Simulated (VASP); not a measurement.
# BaCo2As2: cell size and functional, part 2 of 2

Aim: relax BaCo2As2 at several levels of theory and compare the cells. The starting structure is a computed structure from the Materials Project. The first relaxation on each setting starts from this cell expanded by 3 % in volume.

VASP 6.6.1.

Results so far: PBEsol 19.01 Å³ an atom; LDA 18.34 Å³ an atom.

## Step 4: Relaxation with PBE

Level of this step: PBE, spin-polarised from a ferromagnetic start; plane waves and PAW (Ba_sv, As, Co) (VASP).

PBE, the usual starting point, adds the gradient of the density. This run starts from the cell of an earlier relaxation, which isn't shown; the restart sets up the plane waves anew.

File INCAR:

```
SYSTEM = BaCo2As2
PREC = Accurate
ENCUT = 450
EDIFF = 1E-06
NELM = 100
ISMEAR = 1
SIGMA = 0.15
LREAL = .FALSE.
ALGO = Normal
GGA = PE
NBANDS = 30
ISPIN = 2
MAGMOM = 0 0 0 2 2
LASPH = .TRUE.
LMAXMIX = 4
LORBIT = 11
LWAVE = .FALSE.
LCHARG = .FALSE.
KPAR = 8
IBRION = 2
NSW = 50
ISIF = 3
EDIFFG = -0.006
```

File POSCAR:

```
BaCo2As2
1.0
   -1.9960006494      1.9960006494      6.2814690645
    1.9960006494     -1.9960006494      6.2814690645
    1.9960006494      1.9960006494     -6.2814690645
Ba As Co
1 2 2
Direct
    0.0000000000      0.0000000000      0.0000000000
    0.3458698977      0.3458698977      0.0000000000
    0.6541301023      0.6541301023      0.0000000000
    0.2500000000      0.7500000000      0.5000000000
    0.7500000000      0.2500000000      0.5000000000
```

File KPOINTS:

```
Automatic mesh
0
Gamma
10 10 10
0 0 0
```

Potentials, in the order of the species: Ba_sv, As and Co (PBE family, release 64).

Command:

```sh
mpirun -np 8 vasp_std
```

Log:

```text
[banner, memory and clock lines left out]
running    8 mpi-ranks, on    1 nodes
[...]
[... a notice as in an earlier step ...]

 LDA part: xc-table for (Slater+PW92), standard interpolation
 POSCAR, INCAR and KPOINTS ok, starting setup
[...]
entering main loop
       N       E                     dE             d eps       ncg     rms          rms(c)
DAV:   1     0.258908390114E+03    0.25891E+03   -0.14690E+04 12240   0.113E+03
DAV:   2    -0.896447182704E+01   -0.26787E+03   -0.25272E+03 12678   0.273E+02
DAV:   3    -0.304335695791E+02   -0.21469E+02   -0.20807E+02 15134   0.902E+01
DAV:   4    -0.311378632426E+02   -0.70429E+00   -0.69910E+00 16940   0.153E+01
[...]
DAV:  14    -0.283693525957E+02   -0.24107E-04   -0.55864E-05 15618   0.479E-02    0.248E-02
DAV:  15    -0.283693582731E+02   -0.56774E-05   -0.11264E-05 15090   0.211E-02    0.123E-02
DAV:  16    -0.283693585240E+02   -0.25090E-06   -0.26917E-06 12972   0.124E-02
   1 F= -.28369359E+02 E0= -.28368977E+02  d E =-.283694E+02  mag=     1.0283
[...]
N       E                     dE             d eps       ncg     rms          rms(c)
DAV:   1    -0.283694993552E+02   -0.14108E-03   -0.18075E-03 13722   0.430E-01    0.104E-01
DAV:   2    -0.283699910158E+02   -0.49166E-03   -0.31265E-03 15552   0.715E-01    0.209E-01
DAV:   3    -0.283693606848E+02    0.63033E-03   -0.16281E-03 15060   0.534E-01    0.211E-02
DAV:   4    -0.283693567043E+02    0.39805E-05   -0.68556E-05 13750   0.370E-02    0.134E-02
DAV:   5    -0.283693549091E+02    0.17951E-05   -0.32527E-06 14522   0.210E-02    0.561E-03
DAV:   6    -0.283693544999E+02    0.40922E-06   -0.46546E-07  7212   0.539E-03
   2 F= -.28369354E+02 E0= -.28368970E+02  d E =0.402407E-05  mag=     1.0279
 trial-energy change:    0.000004  1 .order   -0.000003   -0.000013    0.000006
 step:   0.6769(harm=  0.6769)  dis= 0.00005  next Energy=   -28.369363 (dE=-0.431E-05)
 reached required accuracy - stopping structural energy minimisation
```

It took 4.1 min on 8 MPI ranks of Intel Xeon Platinum 8259CL at 2.50GHz (Skylake/Cascade Lake), shared host; peak memory 5.5 GiB.

OUTCAR, selected parts (step 4):

```text
  Total       -0.0232037     -0.0232037     -0.0017513     -0.0000000      0.0000000      0.0000000
  in kB       -0.3711907     -0.3711907     -0.0280164     -0.0000000      0.0000000      0.0000000
  external PRESSURE =      -0.2567993 kB  Pullay stress =       0.0000000 kB

 POSITION                                       TOTAL-FORCE (eV/Angst)
 -----------------------------------------------------------------------------------
      1.99621      1.99621     -6.28343         0.000000      0.000000     -0.000000
      0.00000      0.00000      4.34658        -0.000000     -0.000000     -0.003674
      0.00000      0.00000      8.22029        -0.000000     -0.000000      0.003674
      1.99621     -0.00000      3.14172         0.000000      0.000000      0.000000
     -0.00000      1.99621      3.14172         0.000000      0.000000      0.000000
 -----------------------------------------------------------------------------------
    total drift:                                0.000000     -0.000000      0.000000

  FREE ENERGIE OF THE ION-ELECTRON SYSTEM (eV)
  ---------------------------------------------------
  free  energy   TOTEN  =       -28.3693544999 eV

  energy  without entropy=      -28.3681998918  energy(sigma->0) =      -28.36896963

 magnetization (x)
# of ion       s       p       d       tot
------------------------------------------
    1        0.002   0.000   0.012   0.014
    2        0.001  -0.002  -0.002  -0.003
    3        0.001  -0.002  -0.002  -0.003
    4        0.008  -0.001   0.497   0.504
    5        0.008  -0.001   0.497   0.504
--------------------------------------------------
tot          0.019  -0.006   1.002   1.016

[... 2 parts as in an earlier step ...]

[... 2 further parts left out ...]
[key lines of the parts left out:]
E-fermi :   5.9018
```

With PBE the relaxed cell holds 20.031 Å³ an atom, +0.94 % against the starting cell, with a = 3.992 Å and c = 12.567 Å. That is +5.37 % from PBEsol.

## Step 5: Relaxation with PBEsol + D3(BJ)

D3 with Becke-Johnson damping keeps a finite attraction at short range. This run starts from the cell of an earlier relaxation, which isn't shown and was stopped at its time limit.

INCAR, as its differences from that of step 4:

```diff
@@ -9,3 +9,4 @@
 ALGO = Normal
-GGA = PE
+GGA = PS
+IVDW = 12
 NBANDS = 30
```

File POSCAR:

```
BaCo2As2
1.0
   -1.8958249491      1.8958249491      6.2977008109
    1.8958249491     -1.8958249491      6.2977008109
    1.8958249491      1.8958249491     -6.2977008109
Ba As Co
1 2 2
Direct
    0.0000000000      0.0000000000      0.0000000000
    0.3506744005      0.3506744005      0.0000000000
    0.6493255995      0.6493255995      0.0000000000
    0.2500000000      0.7500000000      0.5000000000
    0.7500000000      0.2500000000      0.5000000000
```

KPOINTS is that of step 4.

Command:

```sh
mpirun -np 8 vasp_std
```

Log:

```text
[banner, memory and clock lines left out]
running    8 mpi-ranks, on    1 nodes
[...]
[... a notice as in an earlier step ...]

 [... a notice as in an earlier step ...]

 LDA part: xc-table for (Slater+PW92), standard interpolation
 POSCAR, INCAR and KPOINTS ok, starting setup
[...]
entering main loop
       N       E                     dE             d eps       ncg     rms          rms(c)
DAV:   1     0.263277690899E+03    0.26328E+03   -0.14900E+04 12240   0.116E+03
DAV:   2    -0.119532697849E+02   -0.27523E+03   -0.25928E+03 12680   0.282E+02
DAV:   3    -0.338189211398E+02   -0.21866E+02   -0.21151E+02 15084   0.923E+01
DAV:   4    -0.345375908638E+02   -0.71867E+00   -0.71343E+00 17002   0.156E+01
[...]
DAV:  20    -0.310085721492E+02   -0.20637E-05   -0.15495E-05 14842   0.305E-02    0.466E-03
DAV:  21    -0.310085731688E+02   -0.10195E-05   -0.10622E-05 11778   0.270E-02    0.263E-03
DAV:  22    -0.310085735258E+02   -0.35705E-06   -0.46410E-06  9428   0.170E-02
   1 F= -.33118393E+02 E0= -.33117177E+02  d E =-.331184E+02  mag=     0.1929
[... from here on, the cycles between the ionic steps are left out ...]
   2 F= -.33119012E+02 E0= -.33117741E+02  d E =-.619069E-03  mag=     0.0960
   3 F= -.33119051E+02 E0= -.33117776E+02  d E =-.657980E-03  mag=     0.0967
   4 F= -.33119592E+02 E0= -.33118322E+02  d E =-.541273E-03  mag=    -0.0007
   5 F= -.33119604E+02 E0= -.33118338E+02  d E =-.552575E-03  mag=    -0.0006
   6 F= -.33119634E+02 E0= -.33118369E+02  d E =-.297610E-04  mag=    -0.0004
   7 F= -.33119640E+02 E0= -.33118376E+02  d E =-.362886E-04  mag=    -0.0003
   8 F= -.33119640E+02 E0= -.33118375E+02  d E =-.359056E-04  mag=    -0.0003
   9 F= -.33119664E+02 E0= -.33118397E+02  d E =-.238931E-04  mag=    -0.0002
  10 F= -.33119667E+02 E0= -.33118401E+02  d E =-.277889E-04  mag=    -0.0002
  11 F= -.33119679E+02 E0= -.33118413E+02  d E =-.117804E-04  mag=    -0.0001
 trial-energy change:   -0.000012  1 .order   -0.000014   -0.000020   -0.000009
 step:   1.1632(harm=  1.1632)  dis= 0.00077  next Energy=   -33.119686 (dE=-0.184E-04)
 reached required accuracy - stopping structural energy minimisation
```

Elapsed: 14 min, on 8 MPI ranks; peak memory 5.7 GiB.

OUTCAR, selected parts (step 5):

```text
 Edisp (eV)   -2.11404

 Edisp (eV)   -2.11348

  Total      -0.00297    -0.00297     0.02966     0.00000     0.00000     0.00000
  in kB      -0.05268    -0.05268     0.52565     0.00000     0.00000     0.00000
  external pressure =        0.14 kB  Pullay stress =        0.00 kB

 POSITION                                       TOTAL-FORCE (eV/Angst)
 -----------------------------------------------------------------------------------
      0.00000      0.00000     12.61999        -0.000000     -0.000000      0.000000
      0.00000      0.00000      4.43476        -0.000000     -0.000000      0.003265
      0.00000      0.00000      8.18522         0.000000      0.000000     -0.003265
      1.89258      0.00000      3.15500        -0.000000     -0.000000     -0.000000
      0.00000      1.89258      3.15500        -0.000000     -0.000000      0.000000
 -----------------------------------------------------------------------------------
    total drift:                                0.000000     -0.000000      0.000000

  FREE ENERGIE OF THE ION-ELECTRON SYSTEM (eV)
  ---------------------------------------------------
  free  energy   TOTEN  =       -33.1196792451 eV

  energy  without entropy=      -33.1158792096  energy(sigma->0) =      -33.11841257

[... 3 parts as in an earlier step ...]

[... 2 further parts left out ...]
[key lines of the parts left out:]
E-fermi :   6.6790
```

With PBEsol + D3(BJ) the relaxed cell holds 18.081 Å³ an atom, -8.89 % against the starting cell, with a = 3.785 Å and c = 12.620 Å. That is -4.89 % from PBEsol.

## Step 6: The runs compared

| level | volume (Å³/atom) | against the starting cell (%) | a (Å) | c (Å) | pressure left (GPa) | core minutes |
| --- | --- | --- | --- | --- | --- | --- |
| PBEsol | 19.01 | -4.21 | 3.8944 | 12.5346 | -0.03 | 238.0 |
| LDA | 18.336 | -7.61 | 3.7967 | 12.7199 | 0.0 | 324.0 |
| PBE | 20.031 | 0.94 | 3.9924 | 12.5669 | -0.03 | 169.0 |
| PBEsol + D3(BJ) | 18.081 | -8.89 | 3.7852 | 12.62 | 0.01 | 314.0 |

Core minutes are wall time times ranks, summed over the relaxations behind a row (those for a bulk modulus apart), on shared hosts.

## Step 7: Results

| Quantity | Value |
| --- | --- |
| volume, PBEsol | 19.01 Å³/atom |
| volume, LDA | 18.34 Å³/atom |
| volume, PBE | 20.03 Å³/atom |
| volume, PBEsol + D3(BJ) | 18.08 Å³/atom |

What this shows: Across 4 levels the volume of BaCo2As2 spans 10.8 %, from 18.08 Å³ an atom (PBEsol + D3(BJ)) to 20.03 Å³ (PBE). Adding D3(BJ) to PBEsol changes the volume by -4.9 %. The cell's total moment differs too, from 0.0 to 1.0 μB, so the levels compare different magnetic states. The largest site moment differs between levels, from 0.00 to 0.50 μB, which bears on the volume too. All runs keep the symmetry of the start, so they can't find a distortion of lower symmetry.

[Lines on the potential files, build, host, timing and source positions are cut from VASP's logs without a mark.]

[Logs are printed without paths, hosts, clocks, repeated set-up lines and the standing remarks that a program may print on its own settings, such as how far it seeks lower states.]

[Hosts, paths, dates, database ids (printed as entryN), source tags and the programs' standing remarks are cut or masked in the printed files.]
